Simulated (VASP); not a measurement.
# MgRh (Pm-3m) in VASP: further runs

MgRh is run at these levels: PBEsol; tasks: single point, relaxation of cell and atoms.

Everything below comes from runs of VASP 6.6.1. Logs are shortened: lines on timing, memory, paths and dates and some standing lists are left out, and cuts for length are marked.

## Step 1: The cell of the first run

Symmetry: Pm-3m, No. 221, cubic system. Conventional cell: a = 3.083 Å, b = 3.083 Å, c = 3.083 Å, α = 90.00°, β = 90.00°, γ = 90.00°. Mg (site symmetry m-3m) has 8 Rh at 2.67 Å and 6 Mg at 3.08 Å within 3.5 Å. Within 3.5 Å of Rh (site symmetry m-3m) lie 8 Mg at 2.67 Å and 6 Rh at 3.08 Å.

## Step 2: Single point, PBEsol

Input file INCAR:

```
SYSTEM = MgRh
  ALGO = Normal
  EDIFF = 1E-7
  ENCUT = 520
  GGA = PS
  ISIF = 2
  ISMEAR = 0
  LASPH = .TRUE.
  LCHARG = .FALSE.
  LREAL = .FALSE.
  LWAVE = .FALSE.
  NBANDS = 16
  NELM = 100
  PREC = Accurate
  SIGMA = 0.15
```

Input file KPOINTS:

```
k-points
0
G
  20 20 20
  0 0 0
```

Input file POSCAR:

```
MgRh
1.0
    3.0826534263      0.0000000000      0.0000000000
    0.0000000000      3.0826534263      0.0000000000
    0.0000000000      0.0000000000      3.0826534263
Mg Rh
1 1
Direct
    0.0000000000      0.0000000000      0.0000000000
    0.5000000000      0.5000000000      0.5000000000
```

Potentials or basis: VASP PAW PBE potentials, release 64 (Mg, Rh_pv).

Command:

```bash
cat potpaw_PBE.64/Mg/POTCAR potpaw_PBE.64/Rh_pv/POTCAR > POTCAR
mpirun -np 1 vasp_std > vasp.out
```

OUTCAR:

```text
SYSTEM = MgRh
   EDIFF = 1E-7
   ENCUT = 520
   GGA = PS
   ISIF = 2
   ISMEAR = 0
   LASPH = .TRUE.
   LREAL = .FALSE.
   NELM = 100
   PREC = Accurate

 ion  position               nearest neighbor table
   1  0.000  0.000  0.000-   2 2.67   2 2.67   2 2.67   2 2.67   2 2.67   2 2.67   2 2.67   2 2.67

   2  0.500  0.500  0.500-   1 2.67   1 2.67   1 2.67   1 2.67   1 2.67   1 2.67   1 2.67   1 2.67

  LATTYP: Found a simple cubic cell.
 ALAT       =     3.0826534263

  Lattice vectors:

 A1 = (   3.0826534263,   0.0000000000,   0.0000000000)
 A2 = (   0.0000000000,   3.0826534263,   0.0000000000)
 A3 = (   0.0000000000,   0.0000000000,   3.0826534263)

Analysis of symmetry for initial positions (statically):
=====================================================================
 Subroutine PRICEL returns:
 Original cell was already a primitive cell.

 Routine SETGRP: Setting up the symmetry group for a
 simple cubic supercell.

 Subroutine GETGRP returns: Found 48 space group operations
 (whereof 48 operations were pure point group operations)
 out of a pool of 48 trial point group operations.

The static configuration has the point symmetry O_h .

Analysis of symmetry for dynamics (positions and initial velocities):
=====================================================================
 Subroutine PRICEL returns:
 Original cell was already a primitive cell.

 Routine SETGRP: Setting up the symmetry group for a
 simple cubic supercell.

 Subroutine GETGRP returns: Found 48 space group operations
 (whereof 48 operations were pure point group operations)
 out of a pool of 48 trial point group operations.

The dynamic configuration has the point symmetry O_h .

 Subroutine INISYM returns: Found 48 space group operations
 (whereof 48 operations are pure point group operations),
 and found     1 'primitive' translations

----------------------------------------------------------------------------------------

                                     Primitive cell

  volume of cell :      29.2937

  direct lattice vectors                    reciprocal lattice vectors
     3.082653426  0.000000000  0.000000000     0.324395857  0.000000000  0.000000000
     0.000000000  3.082653426  0.000000000     0.000000000  0.324395857  0.000000000
     0.000000000  0.000000000  3.082653426     0.000000000  0.000000000  0.324395857

  length of vectors
     3.082653426  3.082653426  3.082653426     0.324395857  0.324395857  0.324395857

  position of ions in fractional coordinates (direct lattice)
     0.000000000  0.000000000  0.000000000
     0.500000000  0.500000000  0.500000000

  ion indices of the primitive-cell ions
   primitive index   ion index
                 1           1
                 2           2

----------------------------------------------------------------------------------------

 KPOINTS: k-points

Automatic generation of k-mesh.
 Grid dimensions read from file:
 generate k-points for:   20   20   20

 Generating k-lattice:

  Cartesian coordinates                     Fractional coordinates (reciprocal lattice)
     0.016219793  0.000000000  0.000000000     0.050000000  0.000000000  0.000000000
     0.000000000  0.016219793  0.000000000     0.000000000  0.050000000  0.000000000
     0.000000000  0.000000000  0.016219793     0.000000000  0.000000000  0.050000000

  Length of vectors
     0.016219793  0.016219793  0.016219793

  Shift w.r.t. Gamma in fractional coordinates (k-lattice)
     0.000000000  0.000000000  0.000000000

 Subroutine IBZKPT returns following result:
 ===========================================

 Found    286 irreducible k-points:

 Following reciprocal coordinates:
            Coordinates               Weight
  0.000000  0.000000  0.000000      1.000000
  0.050000  0.000000  0.000000      6.000000
  0.100000  0.000000  0.000000      6.000000
  0.150000  0.000000  0.000000      6.000000
  0.200000  0.000000  0.000000      6.000000
  0.250000  0.000000  0.000000      6.000000
[... 16 lines left out ...]
  0.150000  0.100000  0.000000     24.000000
  0.200000  0.100000  0.000000     24.000000
 [... further k-points ...]
   k-points           NKPTS =    286   k-points in BZ     NKDIM =    286   number of bands    NBANDS=     16
   number of dos      NEDOS =    301   number of ions     NIONS =      2
   total plane-waves  NPLWV =  13824
   dimension x,y,z NGX =    24 NGY =   24 NGZ =   24
   dimension x,y,z NGXF=    48 NGYF=   48 NGZF=   48
   ions per type =               1   1
   NGX,Y,Z   is equivalent  to a cutoff of  12.94, 12.94, 12.94 a.u.
   NGXF,Y,Z  is equivalent  to a cutoff of  25.89, 25.89, 25.89 a.u.
 SYSTEM =  MgRh
   PREC   = accura    normal or accurate (medium, high low for compatibility)
   ISTART =      0    job   : 0-new  1-cont  2-samecut
   ICHARG =      2    charge: 1-file 2-atom 10-const
   ISPIN  =      1    spin polarized calculation?
   LNONCOLLINEAR =      F non collinear calculations
   LSORBIT =      F    spin-orbit coupling
   LASPH  =      T    aspherical Exc in radial PAW
   ENCUT  =  520.0 eV  38.22 Ry    6.18 a.u.   5.73  5.73  5.73*2*pi/ulx,y,z
   NELM   =    100;   NELMIN=  2; NELMDL= -5     # of ELM steps
   EDIFF  = 0.1E-06   stopping-criterion for ELM
   LREAL  =      F    real-space projection
   EDIFFG = 0.1E-05   stopping-criterion for IOM
   NSW    =      0    number of steps for IOM
   IBRION =     -1    ionic relax: 0-MD 1-quasi-New 2-CG
   NFREE  =      0    steps in history (QN), initial steepest desc. (CG)
   ISIF   =      2    stress and relaxation
   ISYM   =      2    0-nonsym 1-usesym 2-fastsym
   POTIM  = 0.5000    time-step for ionic-motion
   TEBEG  =    0.0;   TEEND  =   0.0 temperature during run
   PSTRESS=    0.0 pullay stress
   NELECT =      17.0000    total number of electrons
   NUPDOWN=      -1.0000    fix difference up-down
   EMIN   =  10.00;   EMAX   =-10.00  energy-range for DOS
   EFERMI =   0.00;   METHOD = LEGACY
   ISMEAR =     0;   SIGMA  =   0.15  broadening in eV -4-tet -1-fermi 0-gaus
   EFERMI_NEDOS =   21; number of points for ismear=-14 and -15
   IALGO  =     38    algorithm
   IMIX   =      4    mixing-type and parameters
     AMIX     =   0.40;   BMIX     =  1.00
     AMIX_MAG =   1.60;   BMIX_MAG =  1.00
  volume/ion in A,a.u.               =      14.65        98.84
  Fermi-wavevector in a.u.,A,eV,Ry     =   1.365525  2.580469 25.370233  1.864660
  Thomas-Fermi vector in A             =   2.491746
   LORBIT       =      0    0 simple, 1 ext, 2 COOP (PROOUT), +10 PAW based schemes
   GGA     = PS    functional components
   LHFCALC =     F    Hartree Fock is set to
   AEXX    =    0.0000 exact exchange contribution
   IVDW    =     0    specifies the selected vdW correction
   LEPSILON=     F    determine dielectric tensor
   LRPA    =     F    only Hartree local field effects (RPA)
 non-spin polarized calculation
 Gauss-broadening in eV      SIGMA  =   0.15
  energy-cutoff  :      520.00
  volume of cell :       29.29
 maximum number of plane-waves:       840
 NGX is ok and might be reduce to    24
   NGX = 11   NGY = 11   NGZ = 11

 number of electron      17.0000010 magnetization

 Free energy of the ion-electron system (eV)
  ---------------------------------------------------
  ext. energy  EPLUGINS =         0.00000000
  ---------------------------------------------------
  free energy    TOTEN  =       -10.64093137 eV

  energy without entropy =      -10.62817740  energy(sigma->0) =      -10.63455438

 E-fermi :   6.7707     XC(G=0): -11.8966

 val. band max:        6.7622521089   @ k =   0.4000   0.4000   0.2500
 cond. band min:       6.7785733906   @ k =   0.4500   0.3500   0.0000
 fundamental gap:      0.0163212817
 Fermi energy:         6.7707432350

 k-point     1 :       0.0000    0.0000    0.0000
  band No.  band energies     occupation
      1     -38.3577      2.00000
      2     -38.3577      2.00000
      3     -38.3577      2.00000
      4      -0.3123      2.00000
      5       3.7938      2.00000
      6       3.7938      2.00000
[... 8 lines left out ...]
     15      23.8353      0.00000
     16      27.2386      0.00000

 k-point     2 :       0.0500    0.0000    0.0000
  band No.  band energies     occupation
      1     -38.3601      2.00000
      2     -38.3575      2.00000
      3     -38.3575      2.00000
      4      -0.2672      2.00000
      5       3.8052      2.00000
      6       3.8153      2.00000
[... 8 lines left out ...]
     15      23.9783      0.00000
     16      27.1042      0.00000

 k-point     3 :       0.1000    0.0000    0.0000
  band No.  band energies     occupation
      1     -38.3672      2.00000
      2     -38.3569      2.00000
      3     -38.3569      2.00000
      4      -0.1333      2.00000
      5       3.8387      2.00000
      6       3.8774      2.00000
[... 8 lines left out ...]
     15      24.4155      0.00000
     16      26.7112      0.00000

 k-point     4 :       0.1500    0.0000    0.0000
  band No.  band energies     occupation
      1     -38.3781      2.00000
      2     -38.3561      2.00000
      3     -38.3561      2.00000
      4       0.0855      2.00000
      5       3.8917      2.00000
      6       3.9730      2.00000
[... 8 lines left out ...]
     15      25.1530      0.00000
     16      26.1318      0.00000
[... 324 lines left out ...]
 k-point    22 :       0.1000    0.1000    0.0000
  band No.  band energies     occupation
      1     -38.3667      2.00000
      2     -38.3661      2.00000
      3     -38.3562      2.00000
      4       0.0439      2.00000
      5       3.9001      2.00000
      6       3.9470      2.00000
[... 8 lines left out ...]
     15      24.8722      0.00000
     16      25.8452      0.00000

 k-point    23 :       0.1500    0.1000    0.0000
  band No.  band energies     occupation
      1     -38.3774      2.00000
      2     -38.3655      2.00000
      3     -38.3554      2.00000
      4       0.2605      2.00000
      5       3.9559      2.00000
      6       4.0423      2.00000
[... 8 lines left out ...]
     15      24.9977      0.00000
     16      25.7097      0.00000

 k-point    24 :       0.2000    0.1000    0.0000
  band No.  band energies     occupation
      1     -38.3911      2.00000
      2     -38.3644      2.00000
      3     -38.3543      2.00000
      4       0.5542      2.00000
      5       4.0234      2.00000
      6       4.1611      2.00000
[... 8 lines left out ...]
     15      24.3923      0.00000
     16      25.5270      0.00000

 [... further k-points ...]
[... 5 lines left out ...]
  --------------------------------------------------------------------------------------
  -------------------------------------------------------------------------------------
  Total        0.0232939      0.0232939      0.0232939     -0.0000000      0.0000000     -0.0000000
  in kB        1.2740278      1.2740278      1.2740278     -0.0000000      0.0000000     -0.0000000
  external PRESSURE =       1.2740278 kB  Pullay stress =       0.0000000 kB

 VOLUME and BASIS-vectors are now :
 -----------------------------------------------------------------------------
  energy-cutoff  :      520.00
  volume of cell :       29.29
      direct lattice vectors                 reciprocal lattice vectors
     3.082653426  0.000000000  0.000000000     0.324395857  0.000000000  0.000000000
     0.000000000  3.082653426  0.000000000     0.000000000  0.324395857  0.000000000
     0.000000000  0.000000000  3.082653426     0.000000000  0.000000000  0.324395857

 POSITION                                       TOTAL-FORCE (eV/Angst)
 -----------------------------------------------------------------------------------
      0.00000      0.00000      0.00000         0.000000      0.000000      0.000000
      1.54133      1.54133      1.54133         0.000000      0.000000      0.000000
 -----------------------------------------------------------------------------------
    total drift:                                0.000000     -0.000000     -0.000000

  FREE ENERGIE OF THE ION-ELECTRON SYSTEM (eV)
  ---------------------------------------------------
  free  energy   TOTEN  =       -10.6409313711 eV

  energy  without entropy=      -10.6281773988  energy(sigma->0) =      -10.63455438
```

Run time: 56 s. Hardware: 1 thread of AMD EPYC 9R45 (Zen 5), shared host; peak memory 0.23 GiB.

Results:

```yaml
Free_energy: -10.6409 eV
Pressure: 0.1 GPa
```

Caveat: the PAW data sets were made with another functional, which shifts forces and pressure a little.

## Step 3: Single point, PBEsol

Input file INCAR:

```
PREC = Accurate ; ENCUT = 520
EDIFF = 1E-7 ; ISMEAR = 0
SIGMA = 0.15 ; LREAL = F
LASPH = T ; NELM = 100
ALGO = Normal ; ISIF = 2
LWAVE = F ; LCHARG = F
GGA = PS ; NBANDS = 16
```

Input file KPOINTS:

```
regular mesh
0
Gamma
  22 22 22
```

POSCAR is that of step 2.

Potentials or basis: VASP PAW PBE potentials, release 64 (Mg, Rh_pv).

Command:

```bash
cat potpaw_PBE.64/Mg/POTCAR potpaw_PBE.64/Rh_pv/POTCAR > POTCAR
mpirun -np 1 vasp_std > vasp.out
```

Run time: 70 s. Hardware: 1 thread of AMD EPYC 9R45 (Zen 5), shared host; peak memory 0.26 GiB.

Results (log left out):

| Quantity | Value |
| --- | --- |
| Free energy | -10.6405 eV |
| Pressure | 0.1 GPa |

Levels at points of the mesh, in eV from the Fermi level:
```
           k point  band 6  band 7  band 8  band 9  band 10  band 11  band 12  band 13
(0.00, 0.00, 0.00)   -2.97   -0.18   -0.18   -0.18     8.41     8.41     8.41    11.57
(0.50, 0.00, 0.00)   -2.46   -1.25   -1.25   -0.03     1.75     9.27    11.83    11.83
(0.50, 0.50, 0.00)   -1.09   -1.09    0.70    0.70     0.71     4.64     7.53    14.67
(0.50, 0.50, 0.50)   -3.16    0.78    0.78    4.60     4.60     4.60     7.65     9.31
```

Caveat: the PAW data sets were made with another functional, which shifts forces and pressure a little.

## Step 4: Single point, PBEsol

Input file INCAR:

```
SYSTEM = MgRh
  PREC = Accurate
  ENCUT = 520
  EDIFF = 1E-6
  ISMEAR = 0
  SIGMA = 0.1
  LREAL = .FALSE.
  LASPH = .TRUE.
  NELM = 100
  ALGO = Normal
  ISIF = 2
  LWAVE = .FALSE.
  LCHARG = .TRUE.
  GGA = PS
  LELF = .TRUE.
  LVHAR = .TRUE.
  NBANDS = 16
```

Input file KPOINTS:

```
Automatic mesh
0
G
  14 14 14
  0 0 0
```

POSCAR is that of step 3.

Command:

```bash
cat potpaw_PBE.64/Mg/POTCAR potpaw_PBE.64/Rh_pv/POTCAR > POTCAR
mpirun -np 1 vasp_std > vasp.out
```

Wall time 22 s (1 thread of AMD EPYC 9R45 (Zen 5), shared host); peak memory 0.16 GiB.

The run converged. Its results:

| Property | Result |
| --- | --- |
| Free energy | -10.6359 eV |
| Pressure | 0.1 GPa |

Levels at points of the mesh, in eV from the Fermi level:
```csv
k point,band 6,band 7,band 8,band 9,band 10,band 11,band 12,band 13
"(0.00, 0.00, 0.00)",-2.94,-0.15,-0.15,-0.15,8.44,8.44,8.44,11.60
"(0.50, 0.00, 0.00)",-2.43,-1.22,-1.22,0.00,1.79,9.30,11.86,11.86
"(0.50, 0.50, 0.00)",-1.06,-1.06,0.72,0.72,0.75,4.67,7.56,14.69
"(0.50, 0.50, 0.50)",-3.13,0.81,0.81,4.63,4.63,4.63,7.67,9.34
```

Caveat: the PAW data sets were made with another functional, which shifts forces and pressure a little.

## Step 5: Relaxation of cell and atoms, PBEsol

This run uses another cell than the first one, of 14.88 Å³/atom, 1.016 times its volume.

Input file INCAR:

```
SYSTEM = MgRh
PREC     = Accurate       ! precision mode
ENCUT    = 600            ! plane-wave cutoff, eV
EDIFF    = 1E-7           ! SCF threshold, eV
ISMEAR   = 0              ! smearing method
SIGMA    = 0.1            ! smearing width, eV
LREAL    = .False.        ! projectors in reciprocal space
LASPH    = .True.         ! aspherical terms in the spheres
NELM     = 100            ! most SCF steps
ALGO     = Normal         ! electronic algorithm
ISIF     = 3              ! what is computed and relaxed
LWAVE    = .False.        ! write WAVECAR
LCHARG   = .False.        ! write CHGCAR
GGA      = PS             ! functional
IBRION   = 2              ! ionic algorithm
NSW      = 100            ! ionic steps
EDIFFG   = -0.005         ! ionic threshold
```

Input file KPOINTS:

```
regular mesh
0
Gamma
  14 14 14
  0 0 0
```

Input file POSCAR:

```
MgRh
1.0
    3.0992000000      0.0000000000      0.0000000000
    0.0000000000      3.0992000000      0.0000000000
    0.0000000000      0.0000000000      3.0992000000
Mg Rh
1 1
Direct
    0.0000000000      0.0000000000      0.0000000000
    0.5000000000      0.5000000000      0.5000000000
```

Command:

```bash
cat potpaw_PBE.64/Mg/POTCAR potpaw_PBE.64/Rh_pv/POTCAR > POTCAR
mpirun -np 1 vasp_std > vasp.out
```

It took 65 s on 1 thread of AMD EPYC 9R45 (Zen 5), shared host; peak memory 0.18 GiB.

It converged, with:

```yaml
Free_energy: -10.6365 eV
Relaxed_volume: 14.65 Å³/atom
Relaxed_cell: a = 3.083 Å, b = 3.083 Å, c = 3.083 Å, α = 90.00°, β = 90.00°, γ = 90.00°
Space_group_after_relaxing_to_0.05_Å: Pm-3m (No. 221)
Energy_gained_by_relaxing: 1.4 meV/atom
Ionic_steps: 3
Pressure_after_relaxing: 0.0 GPa
```

The path:
| step | energy change (eV) | largest force (eV/Å) | pressure (GPa) | volume (Å³) |
| --- | --- | --- | --- | --- |
| 1 | 0.0000 | 0.0000 | -1.95 | 29.77 |
| 2 | -0.0015 | 0.0000 | 1.41 | 29.00 |
| 3 | -0.0028 | 0.0000 | 0.00 | 29.31 |

Final structure:
```xyz
2
Lattice="3.0831 0.0000 0.0000 0.0000 3.0831 0.0000 0.0000 0.0000 3.0831" Properties=species:S:1:pos:R:3 pbc="T T T"
Mg    0.0000    0.0000    0.0000
Rh    1.5415    1.5415    1.5415
```

Levels at points of the mesh, in eV from the Fermi level:
| k point | band 5 | band 6 | band 7 | band 8 | band 9 | band 10 | band 11 | band 12 |
| --- | --- | --- | --- | --- | --- | --- | --- | --- |
| (0.00, 0.00, 0.00) | -2.94 | -2.94 | -0.15 | -0.15 | -0.15 | 8.44 | 8.44 | 8.44 |
| (0.50, 0.00, 0.00) | -2.58 | -2.43 | -1.22 | -1.22 | 0.00 | 1.78 | 9.30 | 11.86 |
| (0.50, 0.50, 0.00) | -2.55 | -1.06 | -1.06 | 0.72 | 0.72 | 0.75 | 4.67 | 7.55 |
| (0.50, 0.50, 0.50) | -3.13 | -3.13 | 0.81 | 0.81 | 4.63 | 4.63 | 4.63 | 7.67 |

Caveat: the PAW data sets were made with another functional, which shifts forces and pressure a little.

## Step 6: Overview

| task | cell | k mesh | cutoff (eV) | smearing | gap on the mesh (eV) | pressure (GPa) |
| --- | --- | --- | --- | --- | --- | --- |
| single point | a = 3.083 Å, 2 atoms | 20 × 20 × 20 | 520 | gaussian 0.15 eV | none | 0.1 |
| single point | a = 3.083 Å, 2 atoms | 22 × 22 × 22 | 520 | gaussian 0.15 eV | none | 0.1 |
| single point | a = 3.083 Å, 2 atoms | 14 × 14 × 14 | 520 | gaussian 0.1 eV | none | 0.1 |
| relaxation of cell and atoms | relaxed from a = 3.099 Å, 2 atoms | 14 × 14 × 14 | 600 | gaussian 0.1 eV | none | 0.0 |

Alike in all rows: level PBEsol; potentials or basis VASP PAW PBE potentials, release 64 (Mg, Rh_pv); no spin polarisation.

Every run on the cell as given and a fine mesh finds a metal.

Caveats: the PAW data sets were made with another functional, which shifts forces and pressure a little.

Absolute energies hang on the potentials; compare differences alone.
